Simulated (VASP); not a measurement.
# BaO: what each functional gives, and what it costs, part 4 of 7

How does the gap of BaO depend on the functional? Left out of this account: 1 further run (bands with local mBJ: its energy ran away). LASPH is on for some levels and off for others; the table marks which. The start is a cell from a database of measured crystal structures.

VASP 6.6.1, plane waves and PAW; the level of theory is named at each step.

So far, least gap on mesh and path (eV): step 2 (bands, level LDA, k 4×4×4) 1.73; step 3 (bands, level PBE, k 4×4×4) 1.89; step 6 (bands, level HSE06, k 4×4×4) 3.19.

The database entry behind the starting cell differs from later determinations by our own check (about 0.7 % short), so it need not match the best structure at ambient conditions.

## (7) Dielectric constant for the exchange share

This step: PBE; plane waves and PAW (Ba_sv, O) (VASP 6.6.1).

The share of exact exchange of the next level is the inverse of the dielectric constant, which this PBE response run supplies.

Contents of INCAR:

```
SYSTEM = BaO
PREC = Accurate
ENCUT = 520
EDIFF = 1E-08
NELM = 100
ISMEAR = 0
SIGMA = 0.01
LREAL = .FALSE.
ALGO = Normal
GGA = PE
NBANDS = 14
LORBIT = 11
LWAVE = .FALSE.
LCHARG = .FALSE.
KPAR = 4
LEPSILON = .TRUE.
```

Contents of POSCAR:

```
BaO
1.0
    0.0000000000      2.7500000000      2.7500000000
    2.7500000000      0.0000000000      2.7500000000
    2.7500000000      2.7500000000      0.0000000000
Ba O
1 1
Direct
    0.0000000000      0.0000000000      0.0000000000
    0.5000000000      0.5000000000      0.5000000000
```

Contents of KPOINTS:

```
Automatic mesh
0
Gamma
8 8 8
0 0 0
```

PAW data sets: Ba_sv and O (PBE family, release 64).

Run with:

```sh
$ mpirun -np 4 vasp_std
```

Numbers of over 12 decimals in the logs are rounded to 6 here.

The program printed:

```text
[... set-up lines as in an earlier step ...]
 entering main loop
       N       E                     dE             d eps       ncg     rms          rms(c)
DAV:   1     0.793407837662E+02    0.79341E+02   -0.78895E+03   812   0.105E+03
DAV:   2    -0.104673333581E+02   -0.89808E+02   -0.79914E+02  1158   0.213E+02
DAV:   3    -0.143479036608E+02   -0.38806E+01   -0.38544E+01  1022   0.440E+01
DAV:   4    -0.143976808299E+02   -0.49777E-01   -0.49767E-01   938   0.514E+00
DAV:   5    -0.143990635428E+02   -0.13827E-02   -0.13827E-02  1006   0.682E-01    0.967E+00
DAV:   6    -0.120085477817E+02    0.23905E+01   -0.93513E+00   830   0.238E+01    0.633E+00
DAV:   7    -0.117921200130E+02    0.21643E+00   -0.68816E-01   886   0.674E+00    0.228E+00
DAV:   8    -0.117679000679E+02    0.24220E-01   -0.10007E-01   962   0.333E+00    0.542E-01
DAV:   9    -0.117689364063E+02   -0.10363E-02   -0.91002E-03   930   0.903E-01    0.166E-01
DAV:  10    -0.117701649024E+02   -0.12285E-02   -0.24605E-03   824   0.412E-01    0.471E-02
DAV:  11    -0.117701263941E+02    0.38508E-04   -0.17403E-04   986   0.130E-01    0.238E-02
DAV:  12    -0.117701335244E+02   -0.71303E-05   -0.29094E-05   830   0.478E-02    0.482E-03
DAV:  13    -0.117701335091E+02    0.15296E-07   -0.90206E-07  1018   0.872E-03    0.143E-03
DAV:  14    -0.117701337654E+02   -0.25629E-06   -0.44214E-07   836   0.546E-03    0.785E-04
DAV:  15    -0.117701337356E+02    0.29741E-07   -0.38979E-08   974   0.147E-03    0.138E-04
DAV:  16    -0.117701337283E+02    0.73517E-08   -0.14940E-09   466   0.356E-04
   1 F= -.11770134E+02 E0= -.11770134E+02  d E =-.121456E-37
 Linear response reoptimize wavefunctions to high precision
DAV:   1    -0.117701337309E+02   -0.26648E-08   -0.22508E-10   538   0.140E-04
DAV:   2    -0.117701337310E+02   -0.19099E-10   -0.48830E-11   424   0.419E-05
 Linear response G [H, r] |phi>, progress :
  Direction:   1
       N       E                     dE             d eps       ncg     rms
RMM:   1    -0.605519019672E+02   -0.60552E+02    0.28094E+02  1762   0.862E+01
RMM:   2    -0.632891552216E+02   -0.27373E+01   -0.10278E+01  1426   0.148E+01
RMM:   3    -0.636492305998E+02   -0.36008E+00   -0.11268E+00  1634   0.374E+00
RMM:   4    -0.636810577949E+02   -0.31827E-01   -0.65372E-02  1726   0.879E-01
RMM:   5    -0.636839365681E+02   -0.28788E-02   -0.52522E-03  1740   0.245E-01
RMM:   6    -0.636842914762E+02   -0.35491E-03   -0.29588E-03  1691   0.696E-02
RMM:   7    -0.636843408321E+02   -0.49356E-04    0.45043E-03  1687   0.223E-02
RMM:   8    -0.636843503092E+02   -0.94772E-05   -0.33204E-04  1676   0.666E-03
RMM:   9    -0.636843510192E+02   -0.70998E-06    0.90004E-05  1661   0.203E-03
RMM:  10    -0.636843539539E+02   -0.29347E-05   -0.56662E-05  1526   0.645E-04
RMM:  11    -0.636843545703E+02   -0.61636E-06    0.40651E-05  1341   0.210E-04
RMM:  12    -0.636843548599E+02   -0.28959E-06    0.17220E-04  1098   0.878E-05
RMM:  13    -0.636843545186E+02    0.34128E-06    0.15101E-06   886   0.509E-05
RMM:  14    -0.636843545379E+02   -0.19286E-07   -0.24668E-06   786   0.422E-05
RMM:  15    -0.636843545326E+02    0.52994E-08   -0.30134E-06   712   0.395E-05
RMM:  16    -0.636843545368E+02   -0.42135E-08   -0.27694E-06   660   0.392E-05
RMM:  17    -0.636843545309E+02    0.59163E-08   -0.28274E-06   559   0.392E-05
 Linear response G [H, r] |phi>, progress :
  Direction:   2
       N       E                     dE             d eps       ncg     rms
RMM:   1    -0.516780732118E+02   -0.51678E+02    0.35432E+02  1763   0.863E+01
RMM:   2    -0.546526831272E+02   -0.29746E+01   -0.70591E+00  1412   0.138E+01
RMM:   3    -0.548769670457E+02   -0.22428E+00   -0.86931E-01  1637   0.350E+00
RMM:   4    -0.549043370534E+02   -0.27370E-01   -0.51162E-02  1739   0.821E-01
RMM:   5    -0.549069997640E+02   -0.26627E-02   -0.41227E-03  1739   0.220E-01
RMM:   6    -0.549072579632E+02   -0.25820E-03   -0.25059E-03  1690   0.636E-02
RMM:   7    -0.549072933248E+02   -0.35362E-04    0.11420E-03  1710   0.198E-02
RMM:   8    -0.549072805957E+02    0.12729E-04    0.35254E-04  1693   0.593E-03
RMM:   9    -0.549072823017E+02   -0.17060E-05   -0.32419E-04  1662   0.178E-03
RMM:  10    -0.549072826558E+02   -0.35402E-06   -0.31300E-05  1538   0.571E-04
RMM:  11    -0.549072799697E+02    0.26860E-05    0.24261E-05  1316   0.186E-04
RMM:  12    -0.549072802979E+02   -0.32818E-06    0.15648E-04  1019   0.788E-05
RMM:  13    -0.549072799429E+02    0.35499E-06    0.71503E-06   843   0.480E-05
RMM:  14    -0.549072799268E+02    0.16089E-07   -0.23125E-07   743   0.411E-05
RMM:  15    -0.549072799147E+02    0.12092E-07    0.31809E-07   694   0.392E-05
RMM:  16    -0.549072799149E+02   -0.16053E-09    0.22645E-07   646   0.390E-05
RMM:  17    -0.549072799148E+02    0.10054E-09    0.21588E-07   561   0.389E-05
 Linear response G [H, r] |phi>, progress :
  Direction:   3
       N       E                     dE             d eps       ncg     rms
RMM:   1    -0.561545975212E+02   -0.56155E+02    0.31996E+02  1718   0.833E+01
RMM:   2    -0.586613076952E+02   -0.25067E+01   -0.98152E+00  1420   0.137E+01
RMM:   3    -0.590089091599E+02   -0.34760E+00   -0.87295E-01  1605   0.307E+00
RMM:   4    -0.590390178706E+02   -0.30109E-01   -0.58947E-02  1642   0.742E-01
RMM:   5    -0.590416671105E+02   -0.26492E-02   -0.45450E-03  1629   0.202E-01
RMM:   6    -0.590419494245E+02   -0.28231E-03    0.64632E-04  1509   0.589E-02
RMM:   7    -0.590419954712E+02   -0.46047E-04   -0.60356E-03  1455   0.182E-02
RMM:   8    -0.590420027247E+02   -0.72535E-05   -0.19427E-05  1441   0.575E-03
RMM:   9    -0.590420026720E+02    0.52710E-07   -0.26905E-04  1426   0.182E-03
RMM:  10    -0.590420071660E+02   -0.44940E-05   -0.41010E-05  1302   0.598E-04
RMM:  11    -0.590420056624E+02    0.15036E-05   -0.22964E-05  1140   0.210E-04
RMM:  12    -0.590420058098E+02   -0.14739E-06   -0.17729E-07   908   0.869E-05
RMM:  13    -0.590420057651E+02    0.44742E-07   -0.15378E-06   734   0.518E-05
RMM:  14    -0.590420058672E+02   -0.10216E-06    0.16129E-06   632   0.402E-05
RMM:  15    -0.590420058674E+02   -0.17479E-09    0.43933E-07   564   0.383E-05
RMM:  16    -0.590420058671E+02    0.27237E-09    0.35238E-07   504   0.380E-05
RMM:  17    -0.590420058675E+02   -0.34709E-09    0.46316E-08   448   0.379E-05
 Linear response to external field (no local field effect), progress :
  Direction:   1
       N       E                     dE             d eps       ncg     rms          rms(c)
RMM:   1    -0.487508807486E+00   -0.48751E+00   -0.21384E+00  1772   0.317E+00
RMM:   2    -0.514769024259E+00   -0.27260E-01   -0.62956E-02  1610   0.728E-01
RMM:   3    -0.517087536946E+00   -0.23185E-02   -0.39147E-03  1711   0.177E-01
RMM:   4    -0.517273368102E+00   -0.18583E-03   -0.24478E-04  1774   0.439E-02
RMM:   5    -0.517284062236E+00   -0.10694E-04   -0.26669E-05  1689   0.125E-02
RMM:   6    -0.517285256397E+00   -0.11942E-05    0.21268E-07  1658   0.341E-03
RMM:   7    -0.517285358596E+00   -0.10220E-06   -0.90796E-06  1596   0.118E-03
RMM:   8    -0.517285372180E+00   -0.13584E-07   -0.60275E-06  1536   0.304E-04
RMM:   9    -0.517285372909E+00   -0.72901E-09   -0.60973E-07  1276   0.936E-05
RMM:  10    -0.517285369259E+00    0.36496E-08   -0.31717E-07   922   0.446E-05
RMM:  11    -0.517285369600E+00   -0.34051E-09   -0.38260E-10   756   0.379E-05
 change of polarisation eV/A/(eV/A) component  1 :     1.035     0.061     0.033
 dielectric tensor                  component  1 :     5.501     0.265     0.143
 Linear response to external field (no local field effect), progress :
  Direction:   2
       N       E                     dE             d eps       ncg     rms          rms(c)
RMM:   1    -0.315721050684E+00   -0.31572E+00   -0.12233E+00  1769   0.267E+00
RMM:   2    -0.339437608654E+00   -0.23717E-01   -0.37241E-02  1621   0.591E-01
RMM:   3    -0.340970012506E+00   -0.15324E-02   -0.25936E-03  1723   0.150E-01
RMM:   4    -0.341088007880E+00   -0.11800E-03   -0.15179E-04  1797   0.359E-02
RMM:   5    -0.341094418154E+00   -0.64103E-05   -0.14559E-05  1703   0.101E-02
RMM:   6    -0.341095092844E+00   -0.67469E-06   -0.28915E-06  1668   0.273E-03
RMM:   7    -0.341095157770E+00   -0.64926E-07   -0.48116E-06  1601   0.935E-04
RMM:   8    -0.341095163462E+00   -0.56926E-08   -0.21294E-06  1523   0.256E-04
RMM:   9    -0.341095163299E+00    0.16282E-09   -0.44522E-07  1242   0.807E-05
RMM:  10    -0.341095162732E+00    0.56761E-09   -0.18293E-07   875   0.420E-05
RMM:  11    -0.341095161937E+00    0.79485E-09   -0.30252E-09   742   0.371E-05
 change of polarisation eV/A/(eV/A) component  2 :     0.061     0.682    -0.035
 dielectric tensor                  component  2 :     0.265     3.968    -0.153
 Linear response to external field (no local field effect), progress :
  Direction:   3
       N       E                     dE             d eps       ncg     rms          rms(c)
RMM:   1    -0.345436770560E+00   -0.34544E+00   -0.13080E+00  1747   0.282E+00
RMM:   2    -0.352569191847E+00   -0.71324E-02   -0.38424E-02  1563   0.579E-01
RMM:   3    -0.353867272580E+00   -0.12981E-02   -0.23451E-03  1649   0.132E-01
RMM:   4    -0.353960416514E+00   -0.93144E-04   -0.13533E-04  1629   0.316E-02
RMM:   5    -0.353965301012E+00   -0.48845E-05   -0.11115E-05  1502   0.888E-03
RMM:   6    -0.353965714009E+00   -0.41300E-06   -0.22664E-07  1445   0.241E-03
RMM:   7    -0.353965750125E+00   -0.36116E-07   -0.17269E-05  1407   0.766E-04
RMM:   8    -0.353965752101E+00   -0.19762E-08    0.33160E-07  1300   0.228E-04
RMM:   9    -0.353965752572E+00   -0.47136E-09   -0.42437E-07  1074   0.767E-05
RMM:  10    -0.353965752868E+00   -0.29542E-09   -0.62450E-08   741   0.406E-05
 change of polarisation eV/A/(eV/A) component  3 :     0.033    -0.035     0.708
 dielectric tensor                  component  3 :     0.143    -0.153     4.080
 Linear response to external field, progress :
  Direction:   1
       N       E                     dE             d eps       ncg     rms          rms(c)
RMM:   1    -0.382876416790E+00   -0.38288E+00   -0.15564E+00  3542   0.289E+00
RMM:   2    -0.402257837341E+00   -0.19381E-01   -0.46060E-02  3176   0.627E-01    0.906E-01
RMM:   3    -0.389605733564E+00    0.12652E-01   -0.15936E-02  2863   0.813E-01    0.515E-01
RMM:   4    -0.406068603576E+00   -0.16463E-01   -0.12721E-02  2763   0.803E-01    0.155E-01
RMM:   5    -0.416063148402E+00   -0.99945E-02   -0.11935E-03  3016   0.250E-01    0.235E-02
RMM:   6    -0.417376919526E+00   -0.13138E-02   -0.13509E-04  3222   0.497E-02    0.965E-03
RMM:   7    -0.417813929621E+00   -0.43701E-03   -0.15403E-05  3171   0.181E-02    0.356E-03
RMM:   8    -0.417839189160E+00   -0.25260E-04   -0.52936E-06  3358   0.518E-03    0.176E-03
RMM:   9    -0.417905164707E+00   -0.65976E-04   -0.98293E-06  3052   0.338E-03    0.338E-04
RMM:  10    -0.417893355977E+00    0.11809E-04   -0.35591E-06  3346   0.887E-04    0.162E-04
RMM:  11    -0.417900692489E+00   -0.73365E-05   -0.16928E-06  3189   0.315E-04    0.210E-05
RMM:  12    -0.417900561206E+00    0.13128E-06   -0.50349E-07  2628   0.927E-05    0.180E-05
RMM:  13    -0.417900781295E+00   -0.22009E-06   -0.13730E-07  1783   0.499E-05    0.303E-06
 change of polarisation eV/A/(eV/A) component  1 :     0.761     0.041     0.015
 dielectric tensor                  component  1 :     4.312     0.176     0.064
 Linear response to external field, progress :
  Direction:   2
       N       E                     dE             d eps       ncg     rms          rms(c)
RMM:   1    -0.382893571467E+00   -0.38289E+00   -0.15566E+00  3559   0.289E+00
RMM:   2    -0.402253339672E+00   -0.19360E-01   -0.46261E-02  3201   0.633E-01    0.907E-01
RMM:   3    -0.389605693864E+00    0.12648E-01   -0.15963E-02  2873   0.814E-01    0.515E-01
RMM:   4    -0.406067992251E+00   -0.16462E-01   -0.12737E-02  2779   0.803E-01    0.155E-01
RMM:   5    -0.416074310543E+00   -0.10006E-01   -0.11993E-03  3037   0.250E-01    0.234E-02
RMM:   6    -0.417513016925E+00   -0.14387E-02   -0.13685E-04  3226   0.518E-02    0.812E-03
RMM:   7    -0.417811538951E+00   -0.29852E-03   -0.94621E-06  3283   0.160E-02    0.334E-03
RMM:   8    -0.417842409781E+00   -0.30871E-04    0.43914E-06  3392   0.474E-03    0.184E-03
RMM:   9    -0.417906491855E+00   -0.64082E-04   -0.38114E-06  3051   0.337E-03    0.324E-04
RMM:  10    -0.417893647802E+00    0.12844E-04   -0.25570E-06  3395   0.804E-04    0.150E-04
RMM:  11    -0.417900496146E+00   -0.68483E-05   -0.10128E-07  3140   0.350E-04    0.262E-05
RMM:  12    -0.417900311000E+00    0.18515E-06   -0.18756E-07  2680   0.914E-05    0.173E-05
RMM:  13    -0.417900519137E+00   -0.20814E-06   -0.31777E-08  1751   0.488E-05    0.690E-06
 change of polarisation eV/A/(eV/A) component  2 :     0.031     0.761    -0.003
 dielectric tensor                  component  2 :     0.136     4.312    -0.014
 Linear response to external field, progress :
  Direction:   3
       N       E                     dE             d eps       ncg     rms          rms(c)
RMM:   1    -0.382896643550E+00   -0.38290E+00   -0.15566E+00  3559   0.289E+00
RMM:   2    -0.402255963646E+00   -0.19359E-01   -0.46212E-02  3201   0.632E-01    0.907E-01
RMM:   3    -0.389605822803E+00    0.12650E-01   -0.15960E-02  2871   0.813E-01    0.515E-01
RMM:   4    -0.406068533527E+00   -0.16463E-01   -0.12739E-02  2779   0.803E-01    0.155E-01
RMM:   5    -0.416073169794E+00   -0.10005E-01   -0.11990E-03  3035   0.250E-01    0.234E-02
RMM:   6    -0.417514403885E+00   -0.14412E-02   -0.13689E-04  3221   0.518E-02    0.812E-03
RMM:   7    -0.417811576425E+00   -0.29717E-03   -0.35587E-06  3284   0.160E-02    0.334E-03
RMM:   8    -0.417842340745E+00   -0.30764E-04   -0.14662E-05  3393   0.475E-03    0.184E-03
RMM:   9    -0.417906436820E+00   -0.64096E-04   -0.65185E-06  3051   0.337E-03    0.325E-04
RMM:  10    -0.417893671364E+00    0.12765E-04   -0.23189E-06  3405   0.798E-04    0.149E-04
RMM:  11    -0.417900481371E+00   -0.68100E-05   -0.24230E-07  3135   0.344E-04    0.264E-05
RMM:  12    -0.417900322827E+00    0.15854E-06   -0.92074E-08  2714   0.892E-05    0.171E-05
RMM:  13    -0.417900529285E+00   -0.20646E-06   -0.45086E-09  1729   0.481E-05    0.679E-06
 change of polarisation eV/A/(eV/A) component  3 :     0.001     0.023     0.761
 dielectric tensor                  component  3 :     0.005     0.102     4.312
 Born effective charges drift removed
```

Elapsed: 96 s, on 4 MPI ranks of Intel Xeon Platinum 8488C (Sapphire Rapids), shared host; peak memory 0.99 GiB; 6 min of CPU time.

From OUTCAR (step 7):

```text
   k-points           NKPTS =     29   k-points in BZ     NKDIM =     29   number of bands    NBANDS=     14

   NELECT =      16.0000    total number of electrons

  Total        1.2664082      1.2664082      1.2664082      0.0000000     -0.0000000      0.0000000
  in kB       48.7816202     48.7816202     48.7816202      0.0000000     -0.0000000      0.0000000
  external PRESSURE =      48.7816202 kB  Pullay stress =       0.0000000 kB

 POSITION                                       TOTAL-FORCE (eV/Angst)
 -----------------------------------------------------------------------------------
      0.00000      0.00000      0.00000         0.000000      0.000000      0.000000
      2.75000      2.75000      2.75000         0.000000      0.000000     -0.000000
 -----------------------------------------------------------------------------------
    total drift:                                0.000000      0.000000      0.000000

 MACROSCOPIC STATIC DIELECTRIC TENSOR (including local field effects in DFT)
 ------------------------------------------------------
           4.312272     0.000000     0.000000
           0.000000     4.312272     0.000000
          -0.000000     0.000000     4.312272
 ------------------------------------------------------

 PIEZOELECTRIC TENSOR (including local field effects)  for field in x, y, z        (C/m^2)
          XX          YY          ZZ          XY          YZ          ZX
  --------------------------------------------------------------------------------
  x     0.00000     0.00000     0.00000     0.00000     0.00000     0.00000
  y     0.00000     0.00000     0.00000     0.00000     0.00000     0.00000
  z     0.00000     0.00000     0.00000     0.00000     0.00000     0.00000

 BORN EFFECTIVE CHARGES (including local field effects) (in |e|, cummulative output)
 ---------------------------------------------------------------------------------
 ion    1
    1     2.78837    -0.00000     0.00000
    2     0.00000     2.78837     0.00000
    3     0.00000    -0.00000     2.78837
 ion    2
    1    -2.78837     0.00000    -0.00000
    2    -0.00000    -2.78837    -0.00000
    3    -0.00000     0.00000    -2.78837

[... 6 parts as in an earlier step ...]

[... 4 further parts left out ...]
```

Energies printed during the response cycles are not total energies of the cell. The dielectric response converges more slowly with the mesh than energies do, so tensor and charges may still move on a finer one.

This step gave:

```
irreducible k-points           : 29
Fermi energy                   : 2.118 eV
pressure                       : 4.878 GPa
valence top at k               : 0.5, 0.5, 0
least direct gap at k          : 0.5, 0.5, 0
gap on the k-mesh              : 1.899 eV
least direct gap on the k-mesh : 1.899 eV
```

Electronic dielectric tensor with local fields:

```
4.31 0.00 0.00
0.00 4.31 0.00
0.00 0.00 4.31
```

Born effective charge (e), principal values of the symmetric part by kind of site:

```
atom  atoms with these values    low  middle   high   mean
 Ba1                        1   2.79    2.79   2.79   2.79
  O2                        1  -2.79   -2.79  -2.79  -2.79
```

In full for Ba1:

```
2.79 0.00 0.00
0.00 2.79 0.00
0.00 0.00 2.79
```

The Born charges sum to zero; the printed set may have that rule imposed, so this is no test.

[end of part 4 of 7]

[Lines on the potential files, build, host, timing and source positions are cut from VASP's logs without a mark.]

[Logs are printed without paths, hosts, clocks, repeated set-up lines and the standing remarks that a program may print on its own settings, such as how far it seeks lower states.]

[Hosts, paths, dates, database ids (printed as entryN), source tags and the programs' standing remarks are cut or masked in the printed files.]

[A measured line is paired with the nearest computed mode of its activity, which favours agreement.]

[In band tables of VASP the shares of atoms and orbitals are scaled to a sum of 1 inside the atoms' spheres.]
